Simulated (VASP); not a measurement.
# CoGe2 (Cmce) in VASP: single point with PBEsol

Aim: the single point of CoGe2 with PBEsol.

All numbers are computed with VASP 6.6.1; they aren't measurements. Logs are shortened: lines on timing, memory, paths and dates and some standing lists are left out, and cuts for length are marked.

### 1 The cell of the first run

Symmetry: Cmce, No. 64, orthorhombic system. The conventional cell has a = 10.403 Å, b = 5.420 Å, c = 5.427 Å, α = 90.00°, β = 90.00°, γ = 90.00°. Co (site symmetry 2) has 8 Ge at 2.36 to 2.38 Å and 1 Co at 2.44 Å within 3.1 Å. Within 3.1 Å of Ge (site symmetry m) lie 4 Co at 2.38 Å and 7 Ge at 2.41 to 2.89 Å. Ge (site symmetry 2) has 4 Co at 2.36 to 2.37 Å and 6 Ge at 2.70 to 2.71 Å within 3.1 Å.

### 2 Single point, PBEsol (12.75 Å³/atom)

INCAR

```
PREC     = Accurate       # precision mode
ENCUT    = 520            # plane-wave cutoff, eV
EDIFF    = 1E-6           # SCF threshold, eV
ISMEAR   = 0              # smearing method
SIGMA    = 0.1            # smearing width, eV
LREAL    = False          # projectors in reciprocal space
LASPH    = True           # aspherical terms in the spheres
NELM     = 80             # most SCF steps
ALGO     = Normal         # electronic algorithm
ISIF     = 2              # what is computed and relaxed
LWAVE    = False          # write WAVECAR
LCHARG   = False          # write CHGCAR
GGA      = PS             # functional
NBANDS   = 86             # bands
```

KPOINTS

```
Automatic mesh
0
Gamma
  8 8 6
```

POSCAR

```
CoGe2
1.0
    5.2015414051     -2.7099395394      0.0000000000
    5.2015414051      2.7099395394      0.0000000000
    0.0000000000      0.0000000000      5.4271974782
Co Ge
4 8
Direct
    0.6173587230      0.6173587230      0.0000000000
    0.1173587230      0.1173587230      0.5000000000
    0.3826412770      0.3826412770      0.0000000000
    0.8826412770      0.8826412770      0.5000000000
    0.6570914832      0.3429085168      0.6573147909
    0.3429085168      0.6570914832      0.3426852091
    0.8429085168      0.1570914832      0.1573147909
    0.1570914832      0.8429085168      0.8426852091
    1.0021380139      0.4978619861      0.7500000000
    0.4978619861      1.0021380139      0.2500000000
   -0.0021380139      0.5021380139      0.2500000000
    0.5021380139     -0.0021380139      0.7500000000
```

Potentials or basis: VASP PAW PBE potentials, release 64 (Co, Ge_d).

Started as:

```
cat potpaw_PBE.64/Co/POTCAR potpaw_PBE.64/Ge_d/POTCAR > POTCAR
mpirun -np 1 vasp_std > vasp.out
```

OUTCAR:

```text
PREC = Accurate
   ENCUT = 520
   EDIFF = 1E-6
   ISMEAR = 0
   LREAL = False
   LASPH = True
   NELM = 80
   ISIF = 2
   GGA = PS

 ion  position               nearest neighbor table
   1  0.617  0.617  0.000-  11 2.36  12 2.36   9 2.37  10 2.37   7 2.38   8 2.38   5 2.38   6 2.38
                             3 2.44
   2  0.117  0.117  0.500-   9 2.36  10 2.36  11 2.37  12 2.37   5 2.38   6 2.38   7 2.38   8 2.38
                             4 2.44
   3  0.383  0.383  0.000-   9 2.36  10 2.36  11 2.37  12 2.37   7 2.38   8 2.38   5 2.38   6 2.38
                             1 2.44
   4  0.883  0.883  0.500-  11 2.36  12 2.36   9 2.37  10 2.37   5 2.38   6 2.38   7 2.38   8 2.38
                             2 2.44
   5  0.657  0.343  0.657-   2 2.38   4 2.38   3 2.38   1 2.38   6 2.41   9 2.70  12 2.70   8 2.89
                             8 2.89   7 2.89   7 2.89
   6  0.343  0.657  0.343-   2 2.38   4 2.38   3 2.38   1 2.38   5 2.41  10 2.70  11 2.70   7 2.89
                             7 2.89   8 2.89   8 2.89
   7  0.843  0.157  0.157-   1 2.38   3 2.38   2 2.38   4 2.38   8 2.41  10 2.70  11 2.70   6 2.89
                             6 2.89   5 2.89   5 2.89
   8  0.157  0.843  0.843-   1 2.38   3 2.38   2 2.38   4 2.38   7 2.41   9 2.70  12 2.70   5 2.89
                             5 2.89   6 2.89   6 2.89
   9  0.002  0.498  0.750-   2 2.36   3 2.36   1 2.37   4 2.37   5 2.70   8 2.70  12 2.71  12 2.71
                            11 2.71  11 2.71
  10  0.498  0.002  0.250-   2 2.36   3 2.36   1 2.37   4 2.37   6 2.70   7 2.70  11 2.71  11 2.71
                            12 2.71  12 2.71
  11  0.998  0.502  0.250-   1 2.36   4 2.36   3 2.37   2 2.37   6 2.70   7 2.70  10 2.71  10 2.71
                             9 2.71   9 2.71
  12  0.502  0.998  0.750-   1 2.36   4 2.36   3 2.37   2 2.37   5 2.70   8 2.70   9 2.71   9 2.71
                            10 2.71  10 2.71

  LATTYP: Found a base centered orthorhombic cell.
 ALAT       =     5.4198790788
 B/A-ratio  =     1.9194307952
 C/A-ratio  =     1.0013502883

  Lattice vectors:

 A1 = (  -5.2015414051,  -2.7099395394,   0.0000000000)
 A2 = (   5.2015414051,  -2.7099395394,   0.0000000000)
 A3 = (   0.0000000000,   0.0000000000,   5.4271974782)

Analysis of symmetry for initial positions (statically):
=====================================================================
 Subroutine PRICEL returns:
 Original cell was already a primitive cell.

 Routine SETGRP: Setting up the symmetry group for a
 base centered orthorhombic supercell.

 Subroutine GETGRP returns: Found  8 space group operations
 (whereof  4 operations were pure point group operations)
 out of a pool of  8 trial point group operations.

The static configuration has the point symmetry C_2h.
 The point group associated with its full space group is D_2h.

Analysis of symmetry for dynamics (positions and initial velocities):
=====================================================================
 Subroutine PRICEL returns:
 Original cell was already a primitive cell.

 Routine SETGRP: Setting up the symmetry group for a
 base centered orthorhombic supercell.

 Subroutine GETGRP returns: Found  8 space group operations
 (whereof  4 operations were pure point group operations)
 out of a pool of  8 trial point group operations.

The dynamic configuration has the point symmetry C_2h.
 The point group associated with its full space group is D_2h.

 Subroutine INISYM returns: Found  8 space group operations
 (whereof  4 operations are pure point group operations),
 and found     1 'primitive' translations

----------------------------------------------------------------------------------------

                                     Primitive cell

  volume of cell :     153.0021

  direct lattice vectors                    reciprocal lattice vectors
     5.201541405 -2.709939539  0.000000000     0.096125352 -0.184505961  0.000000000
     5.201541405  2.709939539  0.000000000     0.096125352  0.184505961  0.000000000
     0.000000000  0.000000000  5.427197478     0.000000000  0.000000000  0.184257161

  length of vectors
     5.865134721  5.865134721  5.427197478     0.208044546  0.208044546  0.184257161
[... 28 lines left out ...]
                12          12

----------------------------------------------------------------------------------------

 KPOINTS: Automatic mesh

Automatic generation of k-mesh.
 Grid dimensions read from file:
 generate k-points for:    8    8    6

 Generating k-lattice:

  Cartesian coordinates                     Fractional coordinates (reciprocal lattice)
     0.012015669 -0.023063245  0.000000000     0.125000000  0.000000000  0.000000000
     0.012015669  0.023063245  0.000000000     0.000000000  0.125000000  0.000000000
     0.000000000  0.000000000  0.030709527     0.000000000  0.000000000  0.166666667

  Length of vectors
     0.026005568  0.026005568  0.030709527

  Shift w.r.t. Gamma in fractional coordinates (k-lattice)
     0.000000000  0.000000000  0.000000000

 Subroutine IBZKPT returns following result:
 ===========================================

 Found     84 irreducible k-points:

 Following reciprocal coordinates:
            Coordinates               Weight
  0.000000  0.000000  0.000000      1.000000
  0.125000  0.000000  0.000000      4.000000
  0.250000  0.000000  0.000000      4.000000
  0.375000  0.000000  0.000000      4.000000
  0.500000  0.000000  0.000000      2.000000
  0.125000  0.125000  0.000000      2.000000
[... 16 lines left out ...]
  0.125000  0.000000  0.166667      8.000000
  0.250000  0.000000  0.166667      8.000000
 [... further k-points ...]
   k-points           NKPTS =     84   k-points in BZ     NKDIM =     84   number of bands    NBANDS=     86
   number of dos      NEDOS =    301   number of ions     NIONS =     12
   total plane-waves  NPLWV =  92160
   dimension x,y,z NGX =    48 NGY =   48 NGZ =   40
   dimension x,y,z NGXF=    96 NGYF=   96 NGZF=   80
   ions per type =               4   8
   NGX,Y,Z   is equivalent  to a cutoff of  13.61, 13.61, 12.25 a.u.
   NGXF,Y,Z  is equivalent  to a cutoff of  27.21, 27.21, 24.51 a.u.
 SYSTEM =  unknown system
   PREC   = accura    normal or accurate (medium, high low for compatibility)
   ISTART =      0    job   : 0-new  1-cont  2-samecut
   ICHARG =      2    charge: 1-file 2-atom 10-const
   ISPIN  =      1    spin polarized calculation?
   LNONCOLLINEAR =      F non collinear calculations
   LSORBIT =      F    spin-orbit coupling
   LASPH  =      T    aspherical Exc in radial PAW
   ENCUT  =  520.0 eV  38.22 Ry    6.18 a.u.  10.91 10.91 10.09*2*pi/ulx,y,z
   NELM   =     80;   NELMIN=  2; NELMDL= -5     # of ELM steps
   EDIFF  = 0.1E-05   stopping-criterion for ELM
   LREAL  =      F    real-space projection
   EDIFFG = 0.1E-04   stopping-criterion for IOM
   NSW    =      0    number of steps for IOM
   IBRION =     -1    ionic relax: 0-MD 1-quasi-New 2-CG
   NFREE  =      0    steps in history (QN), initial steepest desc. (CG)
   ISIF   =      2    stress and relaxation
   ISYM   =      2    0-nonsym 1-usesym 2-fastsym
   POTIM  = 0.5000    time-step for ionic-motion
   TEBEG  =    0.0;   TEEND  =   0.0 temperature during run
   PSTRESS=    0.0 pullay stress
   NELECT =     148.0000    total number of electrons
   NUPDOWN=      -1.0000    fix difference up-down
   EMIN   =  10.00;   EMAX   =-10.00  energy-range for DOS
   EFERMI =   0.00;   METHOD = LEGACY
   ISMEAR =     0;   SIGMA  =   0.10  broadening in eV -4-tet -1-fermi 0-gaus
   EFERMI_NEDOS =   21; number of points for ismear=-14 and -15
   IALGO  =     38    algorithm
   IMIX   =      4    mixing-type and parameters
     AMIX     =   0.40;   BMIX     =  1.00
     AMIX_MAG =   1.60;   BMIX_MAG =  1.00
  volume/ion in A,a.u.               =      12.75        86.04
  Fermi-wavevector in a.u.,A,eV,Ry     =   1.619060  3.059580 35.665709  2.621356
  Thomas-Fermi vector in A             =   2.713222
   LORBIT       =      0    0 simple, 1 ext, 2 COOP (PROOUT), +10 PAW based schemes
   GGA     = PS    functional components
   LHFCALC =     F    Hartree Fock is set to
   AEXX    =    0.0000 exact exchange contribution
   IVDW    =     0    specifies the selected vdW correction
   LEPSILON=     F    determine dielectric tensor
   LRPA    =     F    only Hartree local field effects (RPA)
 non-spin polarized calculation
 Gauss-broadening in eV      SIGMA  =   0.10
  energy-cutoff  :      520.00
  volume of cell :      153.00
 maximum number of plane-waves:      4148
 NGX is ok and might be reduce to    48
   NGX = 21   NGY = 21   NGZ = 21

 number of electron     148.0000020 magnetization

 Free energy of the ion-electron system (eV)
  ---------------------------------------------------
  ext. energy  EPLUGINS =         0.00000000
  ---------------------------------------------------
  free energy    TOTEN  =       -72.57273403 eV

  energy without entropy =      -72.55495260  energy(sigma->0) =      -72.56384331

 E-fermi :  10.0745     XC(G=0): -13.1650

 val. band max:       10.0624104548   @ k =   0.5000   0.3750   0.3333
 cond. band min:      10.0751606724   @ k =  -0.3750   0.1250   0.0000
 fundamental gap:      0.0127502176
 Fermi energy:        10.0744710080

 k-point     1 :       0.0000    0.0000    0.0000
  band No.  band energies     occupation
      1     -14.6071      2.00000
      2     -14.5644      2.00000
      3     -14.5446      2.00000
      4     -14.5387      2.00000
      5     -14.5364      2.00000
      6     -14.5251      2.00000
[... 2125 lines left out ...]
     85      15.2907      0.00000
     86      15.5933      0.00000

 [... further k-points ...]
[... 5 lines left out ...]
  --------------------------------------------------------------------------------------
  -------------------------------------------------------------------------------------
  Total       16.5730386     16.5503188     16.5412961      0.0000000      0.0000000      0.0000000
  in kB      173.5463331    173.3084206    173.2139383      0.0000000      0.0000000      0.0000000
  external PRESSURE =     173.3562307 kB  Pullay stress =       0.0000000 kB

 VOLUME and BASIS-vectors are now :
 -----------------------------------------------------------------------------
  energy-cutoff  :      520.00
  volume of cell :      153.00
      direct lattice vectors                 reciprocal lattice vectors
     5.201541405 -2.709939539  0.000000000     0.096125352 -0.184505961  0.000000000
     5.201541405  2.709939539  0.000000000     0.096125352  0.184505961  0.000000000
     0.000000000  0.000000000  5.427197478     0.000000000  0.000000000  0.184257161

 POSITION                                       TOTAL-FORCE (eV/Angst)
 -----------------------------------------------------------------------------------
      6.42243      0.00000      0.00000        -0.003997     -0.000000      0.000000
      1.22089      0.00000      2.71360        -0.003997     -0.000000     -0.000000
      3.98065      0.00000      0.00000         0.003997     -0.000000     -0.000000
      9.18219      0.00000      2.71360         0.003997     -0.000000      0.000000
      5.20154     -0.85142      3.56738         0.000000     -0.000820      0.000842
      5.20154      0.85142      1.85982         0.000000      0.000820     -0.000842
      5.20154     -1.85852      0.85378         0.000000      0.000820      0.000842
      5.20154      1.85852      4.57342         0.000000     -0.000820     -0.000842
      2.60077      1.34338      4.07040         0.000000     -0.000155     -0.000000
      2.60077     -1.34338      1.35680         0.000000      0.000155     -0.000000
      7.80231     -1.34338      1.35680         0.000000      0.000155      0.000000
      7.80231      1.34338      4.07040         0.000000     -0.000155      0.000000
 -----------------------------------------------------------------------------------
    total drift:                                0.000000     -0.000000      0.000000

  FREE ENERGIE OF THE ION-ELECTRON SYSTEM (eV)
  ---------------------------------------------------
  free  energy   TOTEN  =       -72.5727340310 eV

  energy  without entropy=      -72.5549525972  energy(sigma->0) =      -72.56384331
```

Run time: 24 min. Hardware: 1 thread of Intel Xeon Platinum 8488C (Sapphire Rapids), shared host; peak memory 0.82 GiB.

What came out:

| Item | Value |
| --- | --- |
| Free energy | -72.5727 eV |
| Pressure | 17.3 GPa |
| Largest force | 0.004 eV/Å |
| Band gap on the k mesh | zero (bands 74 and 75 overlap by 0.34 eV) |

Forces in eV/Å, atoms in the order of the input:
```
Co  -0.004  0.000  0.000
Co  -0.004  0.000  0.000
Co   0.004  0.000  0.000
Co   0.004  0.000  0.000
Ge   0.000 -0.001  0.001
Ge   0.000  0.001 -0.001
Ge   0.000  0.001  0.001
Ge   0.000 -0.001 -0.001
Ge   0.000  0.000  0.000
Ge   0.000  0.000  0.000
Ge   0.000  0.000  0.000
Ge   0.000  0.000  0.000
```

Levels at points of the mesh, in eV from the Fermi level:
```tsv
k point	band 72	band 73	band 74	band 75	band 76	band 77
(0.00, 0.00, 0.00)	-0.48	-0.39	-0.35	0.30	0.37	0.55
(0.50, 0.00, 0.00)	-0.44	-0.32	-0.32	0.18	0.18	1.85
(0.50, 0.50, 0.00)	-1.16	-0.93	-0.58	0.90	0.92	1.25
(0.00, 0.00, 0.50)	-0.49	-0.25	-0.25	-0.21	-0.21	3.59
(0.50, 0.00, 0.50)	-1.15	-0.45	-0.45	1.89	1.89	2.04
(0.50, 0.50, 0.50)	-0.12	0.02	0.02	0.57	0.57	0.59
```

Caveat: the cell differs from its parent crystal (volume scaled by 0.91, then relaxed in part); the PAW data sets were made with another functional, which shifts forces and pressure a little.
